## Gold: d levels at Γ, PBE with spin-orbit coupling against photoemission

**Aim.** I want to know how well a density-functional band structure places the filled 5d levels of gold at the zone centre. The measurements come from "Angle-resolved photoemission determination of A-line valence bands in Pt and Au using synchrotron radiation" (1979, submitted to Physical Review B, LBL-9430). A sputtered and annealed (111) crystal was studied at room temperature, with electrons collected along the surface normal. Changing the photon energy then moves the transition along the line from Γ to L. These are the two levels to reproduce, as depths below the Fermi level.

| quantity, as the paper describes it | measured | unit | conditions | method | source |
| --- | --- | --- | --- | --- | --- |
| band energy: upper Gamma8 d-band, binding energy below Fermi level | 3.55 | eV | room temperature | angle-resolved photoemission | this paper |
| band energy: Gamma7 d-band, binding energy below Fermi level | 4.45 | eV | room temperature | angle-resolved photoemission | this paper |

The paper states no error for the band energies themselves. The energy resolution was about 0.1 eV at low photon energy and 0.2 eV at the high end. The work functions used to fix the Fermi level scatter by ±0.05 eV. The paper also gives the lower $\Gamma_8$ level, at 5.90 eV, which will help to tell a common shift from a wrong splitting.

**Choice of level.** Without spin-orbit coupling, a cubic crystal has only a threefold and a twofold d level at Γ. The coupling splits the threefold one into $\Gamma_7$ and a $\Gamma_8$, and mixes that $\Gamma_8$ with the upper one. A scalar-relativistic run therefore has no $\Gamma_7$ to compare, whatever its functional. PBE with spin-orbit coupling is the simplest level that has the right pattern. I expect it to give sensible distances between levels but to leave the whole d group too shallow, because semilocal functionals push localised filled states up. A GW calculation with spin-orbit coupling is the usual next step for such a shift, at a far higher expected cost, though a one-shot correction on semilocal orbitals is not sure to remove it.

The cell was relaxed with PBEsol, since PBE itself makes gold roughly 2 % too long. The result, 4.082 Å, is practically the room-temperature lattice constant, which I recall as 4.08 Å.

**The run.** VASP was run on the one-atom cell, at a cost of a minute or two of CPU time. In the input, `LSORBIT` switches the coupling on, the 16×16×16 mesh fixes the Fermi level, and `KPOINTS_OPT` lists the points at which the bands are wanted.

The input:

```
=== INCAR ===
SYSTEM = Au
PREC = Accurate
ENCUT = 520
EDIFF = 1E-7
ISMEAR = 1
SIGMA = 0.1
LREAL = .False.
LASPH = .True.
NELM = 80
ALGO = Normal
ISIF = 2
LWAVE = .False.
LCHARG = .False.
LNONCOLLINEAR = .True.
MAGMOM = 0 0 0
LORBIT = 11
LSORBIT = .True.
GGA_COMPAT = .False.
LMAXMIX = 4
GGA = PE
KPAR = 4
=== KPOINTS ===
regular mesh
0
Gamma
  16 16 16
  0 0 0
=== KPOINTS_OPT ===
explicit points
202
Reciprocal
 0.0000000000  0.0000000000  0.0000000000 1
 0.0555555556  0.0000000000  0.0555555556 1
 0.1111111111  0.0000000000  0.1111111111 1
 0.1666666667  0.0000000000  0.1666666667 1
 0.2222222222  0.0000000000  0.2222222222 1
 0.2777777778  0.0000000000  0.2777777778 1
[...]
=== POSCAR ===
Au
1.0
    0.0000000000      2.0408538054      2.0408538054
    2.0408538054      0.0000000000      2.0408538054
    2.0408538054      2.0408538054      0.0000000000
  Au
     1
Direct
     0.0000000000000000    0.0000000000000000    0.0000000000000000
=== PAW datasets ===
Au (PBE set)
```

Command:

```
mpirun -np 4 vasp_ncl > vasp.out
```

Printed output ([...] marks what is left out):

```
--- OSZICAR ---
N       E                     dE             d eps       ncg     rms          rms(c)
[...]
DAV:  12    -0.348691470494E+01   -0.35968E-06   -0.36889E-08  4404   0.194E-03    0.632E-04
DAV:  13    -0.348691466795E+01    0.36994E-07   -0.40780E-09  2672   0.718E-04
   1 F= -.34869147E+01 E0= -.34868536E+01  d E =-.183174E-03  mag=     0.0000    -0.0000    -0.0000
--- OUTCAR ---
The static configuration has the point symmetry O_h .
 Subroutine INISYM returns: Found 48 space group operations
 Found    145 irreducible k-points:
[...]
 Fermi energy:         9.5518641850
[...]
 magnetization (x)
# of ion       s       p       d       tot
    1       -0.000   0.000   0.000   0.000
[...]
[levels in eV at the symmetry points, from vasprun.xml: bands up to no. 11 | those above; the bands overlap]
  Γ     4.1781   5.3625   5.3625   6.5726   6.5726   6.5726  |   6.5726  24.0349  24.0349  27.2562
  K     5.5640   6.5707   6.5707   7.6004   7.6004  13.2880  |  13.2880  14.1441  14.1441  16.9437
  L     5.2329   7.2138   7.2138   7.9156   7.9156   8.4455  |   8.4455  12.6450  12.6450  23.4652
  U     5.5640   6.5707   6.5707   7.6004   7.6004  13.2880  |  13.2880  14.1441  14.1441  16.9437
  W     4.4839   6.3326   6.3326   7.9115   7.9115  14.2314  |  14.2314  15.1315  15.1315  16.3626
  X     7.2622   7.4710   7.4710   8.4782   8.4782  10.3527  |  10.3527  15.3220  15.3220  18.8613
```

Time: 24 s of wall time (88 s of CPU time) on 4 MPI ranks of Intel Xeon Platinum 8488C (Sapphire Rapids), shared host; peak memory 0.27 GiB.

The last electronic step printed changes the energy by less than `EDIFF`. Each depth is the Fermi energy, 9.5519 eV, minus a level in the row marked Γ. Every band here holds one electron and gold has eleven in this dataset, so the six entries before the bar are bands 6 to 11. The value 6.5726 eV appears four times and is the upper $\Gamma_8$; 5.3625 eV appears twice and is $\Gamma_7$. The first entry, 4.1781 eV, is the top member of the lower $\Gamma_8$ quartet, whose other three members lie outside the printed window.

**Comparison.** Both levels come out too shallow, but not by the same amount.

| quantity | unit | measured | PBE+SOC at the PBEsol cell: value, miss |
| --- | --- | --- | --- |
| Upper Γ8 d level at Γ | eV | 3.55 | 2.98, −0.57 |
| Γ7 d level at Γ | eV | 4.45 | 4.19, −0.26 |
| CPU time of the runs behind the values | min |  | 1.5 (Xeon 8488C) |

The lower $\Gamma_8$ lies at 5.37 eV in the output, 0.53 eV short of the measured 5.90 eV. The two $\Gamma_8$ levels thus miss by nearly the same amount, and their separation is good: about 2.4 eV, with computed and measured values agreeing to within 0.05 eV. $\Gamma_7$ breaks the pattern. It should lie 0.90 eV below the upper $\Gamma_8$ and is computed 1.21 eV below it. Its smaller miss in the table is therefore no sign of better physics.

**The common shift.** The shift of about 0.55 eV has the sign and size expected of PBE, whose orbital energies are also not strictly electron-removal energies. That is an argument from theory, but runs without spin-orbit coupling on the same cell show that the functional does move the group as a whole. The threefold and twofold d levels at Γ lie 4.68 and 3.16 eV deep with PBE and 4.68 and 3.14 eV with LDA, against 4.93 and 3.39 eV with r2SCAN. If that carries over to the coupled levels, r2SCAN would recover a little under half of the shift, while the distance between the two levels stays at 1.52 to 1.54 eV. The alternatives look too small:

- The paper blames a 0.2 eV offset of the relativistic augmented-plane-wave bands it cites on their 4.2 K lattice constant. The cell used here already matches room temperature, so that explanation is not available.
- Lattice vibrations, absent from the run, should move these levels by less than about 0.1 eV.
- Mesh and smearing act through the Fermi level, and neither was varied. Two PBE runs without spin-orbit coupling on this cell, one for the bands and one for the density of states, give Fermi energies 0.07 eV apart although their self-consistent mesh and smearing are the same. I take that as an uncertainty of about 0.1 eV, which a finer mesh would have to confirm.
- The measured energies agree within 0.07 eV with one earlier experiment near 17 eV photon energy. Another earlier set lies generally 0.2 eV deeper, which the paper ascribes to a poorly fixed Fermi level. Adopting that set would enlarge the misses.

**The odd level.** The paper finds a similar disagreement with the cited bands, of about 0.15 eV in the position of $\Gamma_7$. It suspects the calculation of spin-orbit coupling and the determination of the Fermi level. A common Fermi-level error cancels in a separation, however, so it cannot account for the 0.31 eV found here.

The paper's ligand-field analysis gives a spin-orbit parameter of 0.71 ± 0.05 eV and a crystal-field splitting of 1.22 ± 0.05 eV; the cited bands give 0.56 and 1.36 eV. The authors conclude that the available calculations either treat the coupling unsatisfactorily or use a crystal potential that is too far off. Put through the same kind of model, my computed levels give roughly 0.61 and 1.6 eV. They depart from experiment in the same sense as the cited bands, with too little coupling and too much crystal field. The two errors offset each other in the distance between the $\Gamma_8$ levels, so that good agreement is partly a cancellation.

One could also suspect the measured $\Gamma_7$. The paper notes that its choice of final state cannot change a peak's energy, only the place in the zone assigned to it, and that this choice becomes suspect near Γ. But the paper's table has this band at 4.45 eV both at Γ and a quarter of the way to L, and then deeper, down to 4.65 eV, before it rises towards L. A peak taken slightly away from Γ would therefore look right or too deep, whereas a measured value that is too shallow would be needed. The measured spin-orbit parameter is also within about 4 % of atomic calculations, an agreement the paper calls partly fortuitous. An error in the computed levels is therefore the likelier main cause, but this is argued, not shown. A GW run with spin-orbit coupling would test whether $\Gamma_7$ shifts less than its neighbours once the semilocal functional is left behind.

**The setting that mattered.** It was `LSORBIT = .True.`. It separates $\Gamma_7$ from the lower $\Gamma_8$, by roughly 1.2 eV in this output; without it the two would be a single level, and the misplaced $\Gamma_7$ could not have been seen.

3 further measured values of the paper are not compared: no like quantity was computed, the conditions lie outside the computed range, the units could not be converted, or the value follows from others.
